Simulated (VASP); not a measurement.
# ScCl3 (R-3) in VASP: single point with PBE

Aim: the single point of ScCl3 with PBE.

Everything below comes from runs of VASP 6.6.1. Logs are shortened: lines on timing, memory, paths and dates and some standing lists are left out, and cuts for length are marked.

## (1) Starting point

Symmetry: R-3, No. 148, trigonal system. Conventional cell: a = 6.409 Å, b = 6.409 Å, c = 18.251 Å, α = 90.00°, β = 90.00°, γ = 120.00°. Sc (site symmetry 3) is surrounded by 6 Cl at 2.50 Å. Cl (site symmetry 1) is surrounded by 2 Sc at 2.50 Å.

The cell comes from a database or a generator and needn't be the stable form of this composition.

## (2) Single point, PBE

The input, INCAR:

```
SYSTEM = ScCl3
PREC = Accurate
ENCUT = 520
EDIFF = 1E-6
ISMEAR = 0
SIGMA = 0.1
LREAL = .False.
LASPH = .True.
NELM = 100
ALGO = Normal
ISIF = 2
LWAVE = .False.
LCHARG = .True.
GGA = PE
LELF = .True.
LVHAR = .True.
NBANDS = 42
```

The input, KPOINTS:

```
Automatic mesh
0
Gamma
  3 3 3
  0 0 0
```

The input, POSCAR:

```
ScCl3
1.0
    3.2043595300      1.8500378100      6.0836911200
   -3.2043595300      1.8500378100      6.0836911200
    0.0000000000     -3.7000756300      6.0836911200
Sc Cl
2 6
Direct
    0.3333161200      0.3333161200      0.3333161200
    0.6666838500      0.6666838500      0.6666838500
    0.7181474600      0.4370142800      0.0774486700
    0.0774486700      0.7181474600      0.4370142800
    0.5629857200      0.9225513300      0.2818525400
    0.9225513300      0.2818525400      0.5629857200
    0.2818525400      0.5629857200      0.9225513300
    0.4370142800      0.0774486700      0.7181474600
```

Potentials or basis: VASP PAW PBE potentials, release 64 (Sc_sv, Cl).

Started as:

```sh
> cat potpaw_PBE.64/Sc_sv/POTCAR potpaw_PBE.64/Cl/POTCAR > POTCAR
> mpirun -np 1 vasp_std > vasp.out
```

OUTCAR:

```text
SYSTEM = ScCl3
   PREC = Accurate
   ENCUT = 520
   EDIFF = 1E-6
   ISMEAR = 0
   LREAL = .False.
   LASPH = .True.
   NELM = 100
   ISIF = 2
   GGA = PE

 ion  position               nearest neighbor table
   1  0.333  0.333  0.333-   7 2.50   6 2.50   5 2.50   3 2.50   8 2.50   4 2.50
   2  0.667  0.667  0.667-   3 2.50   4 2.50   8 2.50   7 2.50   5 2.50   6 2.50
   3  0.718  0.437  0.077-   2 2.50   1 2.50
   4  0.077  0.718  0.437-   2 2.50   1 2.50
   5  0.563  0.923  0.282-   1 2.50   2 2.50
   6  0.923  0.282  0.563-   1 2.50   2 2.50
   7  0.282  0.563  0.923-   1 2.50   2 2.50
   8  0.437  0.077  0.718-   2 2.50   1 2.50

  LATTYP: Found a trigonal (rhomboedric) cell.
 ALAT       =     7.1205236844
 COS(alpha) =     0.5949686857

  Lattice vectors:

 A1 = (   3.2043595300,   1.8500378100,   6.0836911200)
 A2 = (  -3.2043595300,   1.8500378100,   6.0836911200)
 A3 = (   0.0000000000,  -3.7000756300,   6.0836911200)

Analysis of symmetry for initial positions (statically):
=====================================================================
 Subroutine PRICEL returns:
 Original cell was already a primitive cell.

 Routine SETGRP: Setting up the symmetry group for a
 trigonal (rhombohedral) supercell.

 Subroutine GETGRP returns: Found  6 space group operations
 (whereof  6 operations were pure point group operations)
 out of a pool of 12 trial point group operations.

The static configuration has the point symmetry S_6 .

Analysis of symmetry for dynamics (positions and initial velocities):
=====================================================================
 Subroutine PRICEL returns:
 Original cell was already a primitive cell.

 Routine SETGRP: Setting up the symmetry group for a
 trigonal (rhombohedral) supercell.

 Subroutine GETGRP returns: Found  6 space group operations
 (whereof  6 operations were pure point group operations)
 out of a pool of 12 trial point group operations.

The dynamic configuration has the point symmetry S_6 .

 Subroutine INISYM returns: Found  6 space group operations
 (whereof  6 operations are pure point group operations),
 and found     1 'primitive' translations

----------------------------------------------------------------------------------------

                                     Primitive cell

  volume of cell :     216.3915

  direct lattice vectors                    reciprocal lattice vectors
     3.204359530  1.850037810  6.083691120     0.156037422  0.090088249  0.054791298
    -3.204359530  1.850037810  6.083691120    -0.156037422  0.090088249  0.054791298
     0.000000000 -3.700075630  6.083691120     0.000000000 -0.180176497  0.054791298

  length of vectors
     7.120523684  7.120523684  7.120523668     0.188323275  0.188323275  0.188323277

  position of ions in fractional coordinates (direct lattice)
     0.333316120  0.333316120  0.333316120
     0.666683850  0.666683850  0.666683850
     0.718147460  0.437014280  0.077448670
     0.077448670  0.718147460  0.437014280
     0.562985720  0.922551330  0.281852540
     0.922551330  0.281852540  0.562985720
     0.281852540  0.562985720  0.922551330
     0.437014280  0.077448670  0.718147460

  ion indices of the primitive-cell ions
   primitive index   ion index
                 1           1
                 2           2
                 3           3
                 4           4
                 5           5
                 6           6
                 7           7
                 8           8

----------------------------------------------------------------------------------------

 KPOINTS: Automatic mesh

Automatic generation of k-mesh.
 Grid dimensions read from file:
 generate k-points for:    3    3    3

 Generating k-lattice:

  Cartesian coordinates                     Fractional coordinates (reciprocal lattice)
     0.052012474  0.030029416  0.018263766     0.333333333  0.000000000  0.000000000
    -0.052012474  0.030029416  0.018263766     0.000000000  0.333333333  0.000000000
     0.000000000 -0.060058832  0.018263766    -0.000000000 -0.000000000  0.333333333

  Length of vectors
     0.062774425  0.062774425  0.062774426

  Shift w.r.t. Gamma in fractional coordinates (k-lattice)
     0.000000000  0.000000000  0.000000000

 Subroutine IBZKPT returns following result:
 ===========================================

 Found      6 irreducible k-points:

 Following reciprocal coordinates:
            Coordinates               Weight
  0.000000  0.000000  0.000000      1.000000
  0.333333  0.000000 -0.000000      6.000000
  0.333333  0.333333 -0.000000      6.000000
 -0.333333  0.333333  0.000000      6.000000
  0.333333  0.333333  0.333333      2.000000
 -0.333333  0.333333  0.333333      6.000000
   k-points           NKPTS =      6   k-points in BZ     NKDIM =      6   number of bands    NBANDS=     42
   number of dos      NEDOS =    301   number of ions     NIONS =      8
   total plane-waves  NPLWV = 157464
   dimension x,y,z NGX =    54 NGY =   54 NGZ =   54
   dimension x,y,z NGXF=   108 NGYF=  108 NGZF=  108
   ions per type =               2   6
   NGX,Y,Z   is equivalent  to a cutoff of  12.61, 12.61, 12.61 a.u.
   NGXF,Y,Z  is equivalent  to a cutoff of  25.22, 25.22, 25.22 a.u.
 SYSTEM =  ScCl3
   PREC   = accura    normal or accurate (medium, high low for compatibility)
   ISTART =      0    job   : 0-new  1-cont  2-samecut
   ICHARG =      2    charge: 1-file 2-atom 10-const
   ISPIN  =      1    spin polarized calculation?
   LNONCOLLINEAR =      F non collinear calculations
   LSORBIT =      F    spin-orbit coupling
   LASPH  =      T    aspherical Exc in radial PAW
   ENCUT  =  520.0 eV  38.22 Ry    6.18 a.u.  13.24 13.24 13.24*2*pi/ulx,y,z
   NELM   =    100;   NELMIN=  2; NELMDL= -5     # of ELM steps
   EDIFF  = 0.1E-05   stopping-criterion for ELM
   LREAL  =      F    real-space projection
   EDIFFG = 0.1E-04   stopping-criterion for IOM
   NSW    =      0    number of steps for IOM
   IBRION =     -1    ionic relax: 0-MD 1-quasi-New 2-CG
   NFREE  =      0    steps in history (QN), initial steepest desc. (CG)
   ISIF   =      2    stress and relaxation
   ISYM   =      2    0-nonsym 1-usesym 2-fastsym
   POTIM  = 0.5000    time-step for ionic-motion
   TEBEG  =    0.0;   TEEND  =   0.0 temperature during run
   PSTRESS=    0.0 pullay stress
   NELECT =      64.0000    total number of electrons
   NUPDOWN=      -1.0000    fix difference up-down
   EMIN   =  10.00;   EMAX   =-10.00  energy-range for DOS
   EFERMI =   0.00;   METHOD = LEGACY
   ISMEAR =     0;   SIGMA  =   0.10  broadening in eV -4-tet -1-fermi 0-gaus
   EFERMI_NEDOS =   21; number of points for ismear=-14 and -15
   IALGO  =     38    algorithm
   IMIX   =      4    mixing-type and parameters
     AMIX     =   0.40;   BMIX     =  1.00
     AMIX_MAG =   1.60;   BMIX_MAG =  1.00
  volume/ion in A,a.u.               =      27.05       182.54
  Fermi-wavevector in a.u.,A,eV,Ry     =   1.090740  2.061201 16.187051  1.189715
  Thomas-Fermi vector in A             =   2.226971
   LORBIT       =      0    0 simple, 1 ext, 2 COOP (PROOUT), +10 PAW based schemes
   GGA     = PE    functional components
   LHFCALC =     F    Hartree Fock is set to
   AEXX    =    0.0000 exact exchange contribution
   IVDW    =     0    specifies the selected vdW correction
   LEPSILON=     F    determine dielectric tensor
   LRPA    =     F    only Hartree local field effects (RPA)
 non-spin polarized calculation
 Gauss-broadening in eV      SIGMA  =   0.10
  energy-cutoff  :      520.00
  volume of cell :      216.39
 maximum number of plane-waves:      5849
 NGX is ok and might be reduce to    54
   NGX = 27   NGY = 27   NGZ = 27

 number of electron      64.0000006 magnetization

 Free energy of the ion-electron system (eV)
  ---------------------------------------------------
  ext. energy  EPLUGINS =         0.00000000
  ---------------------------------------------------
  free energy    TOTEN  =       -40.48264502 eV

  energy without entropy =      -40.48264502  energy(sigma->0) =      -40.48264502

 E-fermi :  -0.1471     XC(G=0):  -8.1169

 val. band max:       -0.7377380119   @ k =   0.0000   0.0000   0.0000
 cond. band min:       3.0527433566   @ k =  -0.3333   0.3333   0.0000
 fundamental gap:      3.7904813686
 Fermi energy:        -0.1471310597

 k-point     1 :       0.0000    0.0000    0.0000
  band No.  band energies     occupation
      1     -48.8506      2.00000
      2     -48.8435      2.00000
      3     -27.4873      2.00000
      4     -27.4873      2.00000
      5     -27.4703      2.00000
      6     -27.4444      2.00000
[... 34 lines left out ...]
     41       5.0503      0.00000
     42       5.0510      0.00000

 k-point     2 :       0.3333    0.0000   -0.0000
  band No.  band energies     occupation
      1     -48.8491      2.00000
      2     -48.8450      2.00000
      3     -27.4915      2.00000
      4     -27.4773      2.00000
      5     -27.4648      2.00000
      6     -27.4499      2.00000
[... 34 lines left out ...]
     41       4.9908      0.00000
     42       5.0481      0.00000

 k-point     3 :       0.3333    0.3333   -0.0000
  band No.  band energies     occupation
      1     -48.8491      2.00000
      2     -48.8450      2.00000
      3     -27.4916      2.00000
      4     -27.4773      2.00000
      5     -27.4648      2.00000
      6     -27.4499      2.00000
[... 34 lines left out ...]
     41       4.9487      0.00000
     42       5.0144      0.00000

 k-point     4 :      -0.3333    0.3333    0.0000
  band No.  band energies     occupation
      1     -48.8471      2.00000
      2     -48.8471      2.00000
      3     -27.4951      2.00000
      4     -27.4613      2.00000
      5     -27.4612      2.00000
      6     -27.4535      2.00000
[... 34 lines left out ...]
     41       4.9793      0.00000
     42       5.0229      0.00000

 k-point     5 :       0.3333    0.3333    0.3333
  band No.  band energies     occupation
      1     -48.8506      2.00000
      2     -48.8435      2.00000
      3     -27.4873      2.00000
      4     -27.4873      2.00000
      5     -27.4704      2.00000
      6     -27.4444      2.00000
[... 34 lines left out ...]
     41       5.0251      0.00000
     42       5.0251      0.00000

 k-point     6 :      -0.3333    0.3333    0.3333
  band No.  band energies     occupation
      1     -48.8491      2.00000
      2     -48.8450      2.00000
      3     -27.4916      2.00000
      4     -27.4773      2.00000
      5     -27.4649      2.00000
      6     -27.4499      2.00000
[... 34 lines left out ...]
     41       5.0005      0.00000
     42       5.0369      0.00000

------------------------ aborting loop because EDIFF is reached ----------------------------------------

  FORCE on cell =-STRESS in cart. coord.  units (eV):
  Direction    XX          YY          ZZ          XY          YZ          ZX
  --------------------------------------------------------------------------------------
  -------------------------------------------------------------------------------------
  Total        1.0411133      1.0411132      1.1904845      0.0000000     -0.0000000      0.0000000
  in kB        7.7084721      7.7084719      8.8144268      0.0000000     -0.0000000      0.0000000
  external PRESSURE =       8.0771236 kB  Pullay stress =       0.0000000 kB

 VOLUME and BASIS-vectors are now :
 -----------------------------------------------------------------------------
  energy-cutoff  :      520.00
  volume of cell :      216.39
      direct lattice vectors                 reciprocal lattice vectors
     3.204359530  1.850037810  6.083691120     0.156037422  0.090088249  0.054791298
    -3.204359530  1.850037810  6.083691120    -0.156037422  0.090088249  0.054791298
     0.000000000 -3.700075630  6.083691120     0.000000000 -0.180176497  0.054791298

 POSITION                                       TOTAL-FORCE (eV/Angst)
 -----------------------------------------------------------------------------------
      0.00000     -0.00000      6.08338         0.000000      0.000000     -0.000209
      0.00000     -0.00000     12.16770         0.000000     -0.000000      0.000209
      0.90085      1.85053      7.49882        -0.009362      0.002912      0.025781
     -2.05303     -0.14510      7.49882         0.002159     -0.009564      0.025781
     -1.15218      1.70542     10.75225        -0.007203     -0.006652     -0.025781
      2.05303      0.14510     10.75225        -0.002159      0.009564     -0.025781
     -0.90085     -1.85053     10.75225         0.009362     -0.002912     -0.025781
      1.15218     -1.70542      7.49882         0.007203      0.006652      0.025781
 -----------------------------------------------------------------------------------
    total drift:                               -0.000000     -0.000000      0.000686

  FREE ENERGIE OF THE ION-ELECTRON SYSTEM (eV)
  ---------------------------------------------------
  free  energy   TOTEN  =       -40.4826450172 eV

  energy  without entropy=      -40.4826450172  energy(sigma->0) =      -40.48264502
```

It took 2 min on 1 thread of Intel Xeon Platinum 8559C (Emerald Rapids), shared host; peak memory 0.38 GiB.

Results:

```
Free energy            : -40.4826 eV
Pressure               : 0.8 GPa
Largest force          : 0.028 eV/Å
Band gap on the k mesh : 3.79 eV, indirect (least direct gap 3.91 eV)
```

Forces in eV/Å, atoms in the order of the input:
```
Sc   0.000  0.000  0.000
Sc   0.000  0.000  0.000
Cl  -0.009  0.003  0.026
Cl   0.002 -0.010  0.026
Cl  -0.007 -0.007 -0.026
Cl  -0.002  0.010 -0.026
Cl   0.009 -0.003 -0.026
Cl   0.007  0.007  0.026
```

Stress tensor (GPa, compression positive):
```
0.77 0.00 0.00
0.00 0.77 0.00
0.00 0.00 0.88
```

Caveat: an odd mesh through Γ misses points on the zone boundary, where band edges often lie.
